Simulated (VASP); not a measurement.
# BaB6 (Pm-3m) in VASP: single point with PBEsol

Aim: the single point of BaB6 with PBEsol.

All numbers are computed with VASP 6.6.1; they aren't measurements. Logs are shortened: lines on timing, memory, paths and dates and some standing lists are left out, and cuts for length are marked.

## (1) The cell of the first run

The structure is cubic, space group Pm-3m (No. 221). The conventional cell has a = 4.272 Å, b = 4.272 Å, c = 4.272 Å, α = 90.00°, β = 90.00°, γ = 90.00°. Ba (site symmetry m-3m) has 24 B at 3.15 Å within 4.1 Å. B (site symmetry 4mm) has 5 B at 1.77 Å within 2.3 Å.

## (2) Single point, PBEsol

File INCAR:

```
SYSTEM = BaB6
PREC = Accurate
ENCUT = 500
EDIFF = 1E-6
ISMEAR = 0
SIGMA = 0.0343
LREAL = .FALSE.
LASPH = .TRUE.
NELM = 120
ALGO = Normal
ISIF = 2
LWAVE = .FALSE.
LCHARG = .TRUE.
GGA = PS
LELF = .TRUE.
LVHAR = .TRUE.
NBANDS = 23
GGA_COMPAT = .FALSE.
```

File KPOINTS:

```
regular mesh
0
G
  6 6 6
  0 0 0
```

File POSCAR:

```
BaB6
1.0
    4.2715970000      0.0000000000      0.0000000000
    0.0000000000      4.2715970000      0.0000000000
    0.0000000000      0.0000000000      4.2715970000
Ba B
1 6
Direct
    0.0000000000      0.0000000000      0.0000000000
    0.2070000000      0.5000000000      0.5000000000
    0.5000000000      0.2070000000      0.5000000000
    0.7930000000      0.5000000000      0.5000000000
    0.5000000000      0.7930000000      0.5000000000
    0.5000000000      0.5000000000      0.2070000000
    0.5000000000      0.5000000000      0.7930000000
```

Potentials or basis: VASP PAW PBE potentials, release 64 (Ba_sv, B).

Launch:

```
> cat potpaw_PBE.64/Ba_sv/POTCAR potpaw_PBE.64/B/POTCAR > POTCAR
> mpirun -np 1 vasp_std > vasp.out
```

OUTCAR:

```text
SYSTEM = BaB6
   PREC = Accurate
   ENCUT = 500
   EDIFF = 1E-6
   ISMEAR = 0
   LREAL = .FALSE.
   LASPH = .TRUE.
   NELM = 120
   ISIF = 2
   GGA = PS

 ion  position               nearest neighbor table
   1  0.000  0.000  0.000-   2 3.15   3 3.15   4 3.15   5 3.15   6 3.15   7 3.15   2 3.15   3 3.15
                             4 3.15   5 3.15   2 3.15   4 3.15   6 3.15   7 3.15   2 3.15   4 3.15
   2  0.207  0.500  0.500-   4 1.77   3 1.77   5 1.77   6 1.77   7 1.77   1 3.15   1 3.15   1 3.15
                             1 3.15
   3  0.500  0.207  0.500-   5 1.77   4 1.77   2 1.77   6 1.77   7 1.77   1 3.15   1 3.15   1 3.15
                             1 3.15
   4  0.793  0.500  0.500-   2 1.77   3 1.77   5 1.77   6 1.77   7 1.77   1 3.15   1 3.15   1 3.15
                             1 3.15
   5  0.500  0.793  0.500-   3 1.77   2 1.77   4 1.77   6 1.77   7 1.77   1 3.15   1 3.15   1 3.15
                             1 3.15
   6  0.500  0.500  0.207-   7 1.77   3 1.77   4 1.77   5 1.77   2 1.77   1 3.15   1 3.15   1 3.15
                             1 3.15
   7  0.500  0.500  0.793-   6 1.77   3 1.77   4 1.77   5 1.77   2 1.77   1 3.15   1 3.15   1 3.15
                             1 3.15

  LATTYP: Found a simple cubic cell.
 ALAT       =     4.2715970000

  Lattice vectors:

 A1 = (   4.2715970000,   0.0000000000,   0.0000000000)
 A2 = (   0.0000000000,   4.2715970000,   0.0000000000)
 A3 = (   0.0000000000,   0.0000000000,   4.2715970000)

Analysis of symmetry for initial positions (statically):
=====================================================================
 Subroutine PRICEL returns:
 Original cell was already a primitive cell.

 Routine SETGRP: Setting up the symmetry group for a
 simple cubic supercell.

 Subroutine GETGRP returns: Found 48 space group operations
 (whereof 48 operations were pure point group operations)
 out of a pool of 48 trial point group operations.

The static configuration has the point symmetry O_h .

Analysis of symmetry for dynamics (positions and initial velocities):
=====================================================================
 Subroutine PRICEL returns:
 Original cell was already a primitive cell.

 Routine SETGRP: Setting up the symmetry group for a
 simple cubic supercell.

 Subroutine GETGRP returns: Found 48 space group operations
 (whereof 48 operations were pure point group operations)
 out of a pool of 48 trial point group operations.

The dynamic configuration has the point symmetry O_h .

 Subroutine INISYM returns: Found 48 space group operations
 (whereof 48 operations are pure point group operations),
 and found     1 'primitive' translations
[... 106 lines left out ...]
   ISIF   =      2    stress and relaxation
   ISYM   =      2    0-nonsym 1-usesym 2-fastsym
   POTIM  = 0.5000    time-step for ionic-motion
   TEBEG  =    0.0;   TEEND  =   0.0 temperature during run
   PSTRESS=    0.0 pullay stress
   NELECT =      28.0000    total number of electrons
   NUPDOWN=      -1.0000    fix difference up-down
   EMIN   =  10.00;   EMAX   =-10.00  energy-range for DOS
   EFERMI =   0.00;   METHOD = LEGACY
   ISMEAR =     0;   SIGMA  =   0.03  broadening in eV -4-tet -1-fermi 0-gaus
   EFERMI_NEDOS =   21; number of points for ismear=-14 and -15
   IALGO  =     38    algorithm
   IMIX   =      4    mixing-type and parameters
     AMIX     =   0.40;   BMIX     =  1.00
     AMIX_MAG =   1.60;   BMIX_MAG =  1.00
  volume/ion in A,a.u.               =      11.13        75.14
  Fermi-wavevector in a.u.,A,eV,Ry     =   1.163779  2.199224 18.427484  1.354382
  Thomas-Fermi vector in A             =   2.300325
   LORBIT       =      0    0 simple, 1 ext, 2 COOP (PROOUT), +10 PAW based schemes
   GGA     = PS    functional components
   LHFCALC =     F    Hartree Fock is set to
   AEXX    =    0.0000 exact exchange contribution
   IVDW    =     0    specifies the selected vdW correction
   LEPSILON=     F    determine dielectric tensor
   LRPA    =     F    only Hartree local field effects (RPA)
 non-spin polarized calculation
 Gauss-broadening in eV      SIGMA  =   0.03
  energy-cutoff  :      500.00
  volume of cell :       77.94
 maximum number of plane-waves:      2008
 NGX is ok and might be reduce to    32
   NGX = 15   NGY = 15   NGZ = 15

 number of electron      27.9999999 magnetization

 Free energy of the ion-electron system (eV)
  ---------------------------------------------------
  ext. energy  EPLUGINS =         0.00000000
  ---------------------------------------------------
  free energy    TOTEN  =       -47.27580265 eV

  energy without entropy =      -47.27572052  energy(sigma->0) =      -47.27576158

 E-fermi :   4.0000     XC(G=0): -10.8577

 val. band max:        3.9455288627   @ k =   0.3333   0.0000   0.0000
 cond. band min:       4.0476650614   @ k =   0.5000   0.0000   0.0000
 fundamental gap:      0.1021361986
 Fermi energy:         4.0000041704

 k-point     1 :       0.0000    0.0000    0.0000
  band No.  band energies     occupation
      1     -22.4428      2.00000
      2      -9.6756      2.00000
      3      -7.7882      2.00000
      4      -7.7882      2.00000
      5      -7.7882      2.00000
      6      -1.8990      2.00000
[... 509 lines left out ...]
     22      11.9042      0.00000
     23      11.9042      0.00000

------------------------ aborting loop because EDIFF is reached ----------------------------------------

  FORCE on cell =-STRESS in cart. coord.  units (eV):
  Direction    XX          YY          ZZ          XY          YZ          ZX
  --------------------------------------------------------------------------------------
  -------------------------------------------------------------------------------------
  Total       -0.6964452     -0.6964452     -0.6964452      0.0000000      0.0000000      0.0000000
  in kB      -14.3161656    -14.3161656    -14.3161656      0.0000000      0.0000000      0.0000000
  external PRESSURE =     -14.3161656 kB  Pullay stress =       0.0000000 kB

 VOLUME and BASIS-vectors are now :
 -----------------------------------------------------------------------------
  energy-cutoff  :      500.00
  volume of cell :       77.94
      direct lattice vectors                 reciprocal lattice vectors
     4.271597000  0.000000000  0.000000000     0.234104481  0.000000000  0.000000000
     0.000000000  4.271597000  0.000000000     0.000000000  0.234104481  0.000000000
     0.000000000  0.000000000  4.271597000     0.000000000  0.000000000  0.234104481

 POSITION                                       TOTAL-FORCE (eV/Angst)
 -----------------------------------------------------------------------------------
      0.00000      0.00000      0.00000        -0.000000      0.000000      0.000000
      0.88422      2.13580      2.13580        -0.425660      0.000000      0.000000
      2.13580      0.88422      2.13580        -0.000000     -0.425660      0.000000
      3.38738      2.13580      2.13580         0.425660      0.000000     -0.000000
      2.13580      3.38738      2.13580        -0.000000      0.425660     -0.000000
      2.13580      2.13580      0.88422        -0.000000      0.000000     -0.425660
      2.13580      2.13580      3.38738        -0.000000      0.000000      0.425660
 -----------------------------------------------------------------------------------
    total drift:                                0.000000     -0.000000     -0.000000

  FREE ENERGIE OF THE ION-ELECTRON SYSTEM (eV)
  ---------------------------------------------------
  free  energy   TOTEN  =       -47.2758026491 eV

  energy  without entropy=      -47.2757205158  energy(sigma->0) =      -47.27576158
```

OSZICAR:

```text
N       E                     dE             d eps       ncg     rms          rms(c)
DAV:   1     0.904471644422E+02    0.90447E+02   -0.12664E+04   920   0.107E+03
DAV:   2    -0.449973463158E+02   -0.13544E+03   -0.12814E+03  1232   0.211E+02
DAV:   3    -0.508944582664E+02   -0.58971E+01   -0.58583E+01  1322   0.401E+01
DAV:   4    -0.509759982131E+02   -0.81540E-01   -0.81496E-01  1262   0.442E+00
DAV:   5    -0.509780653731E+02   -0.20672E-02   -0.20671E-02  1371   0.521E-01    0.918E+00
DAV:   6    -0.477913218868E+02    0.31867E+01   -0.40443E+00  1126   0.119E+01    0.568E+00
DAV:   7    -0.472825926488E+02    0.50873E+00   -0.29300E+00  1269   0.830E+00    0.223E+00
DAV:   8    -0.472924157286E+02   -0.98231E-02   -0.46141E-01  1107   0.371E+00    0.750E-01
DAV:   9    -0.472759104768E+02    0.16505E-01   -0.78746E-02  1178   0.157E+00    0.185E-01
DAV:  10    -0.472759564771E+02   -0.46000E-04   -0.60265E-03  1119   0.437E-01    0.113E-01
DAV:  11    -0.472757929328E+02    0.16354E-03   -0.92663E-04  1190   0.174E-01    0.296E-02
DAV:  12    -0.472758091339E+02   -0.16201E-04   -0.11498E-04  1185   0.577E-02    0.119E-02
DAV:  13    -0.472758049390E+02    0.41949E-05   -0.11069E-05  1206   0.181E-02    0.577E-03
DAV:  14    -0.472758025921E+02    0.23469E-05   -0.75946E-06  1197   0.148E-02    0.109E-03
DAV:  15    -0.472758026491E+02   -0.57042E-07   -0.77089E-07   734   0.478E-03
   1 F= -.47275803E+02 E0= -.47275762E+02  d E =-.821333E-04
```

stdout:

```text
POSCAR found type information on POSCAR BaB
 POSCAR found :  2 types and       7 ions
 scaLAPACK will be used
 -----------------------------------------------------------------------------
|                                                                             |
|                                                                             |
|     You enforced a specific xc type in the INCAR file but a different       |
|     I HOPE YOU KNOW WHAT YOU ARE DOING!                                     |
|                                                                             |
 -----------------------------------------------------------------------------

 LDA part: xc-table for (Slater+PW92), standard interpolation
 POSCAR, INCAR and KPOINTS ok, starting setup
 FFT: planning ... GRIDC
 FFT: planning ... GRID_SOFT
 FFT: planning ... GRID
 WAVECAR not read
 entering main loop
```

It took 25 s on 1 thread of Intel Xeon 8481C, shared host; peak memory 0.19 GiB.

Results:

| Quantity | Value |
| --- | --- |
| Free energy | -47.2758 eV |
| Pressure | -1.4 GPa |
| Largest force | 0.426 eV/Å |
| Band gap on the k mesh | 0.10 eV (least direct gap 0.16 eV) |

Forces in eV/Å, atoms in the order of the input:
```
Ba   0.000  0.000  0.000
B   -0.426  0.000  0.000
B    0.000 -0.426  0.000
B    0.426  0.000  0.000
B    0.000  0.426  0.000
B    0.000  0.000 -0.426
B    0.000  0.000  0.426
```

Caveat: the PAW data sets were made with another functional, which shifts forces and pressure a little; spin-orbit coupling is left out, which moves the levels of the heavy elements. A k mesh can miss the band edges.
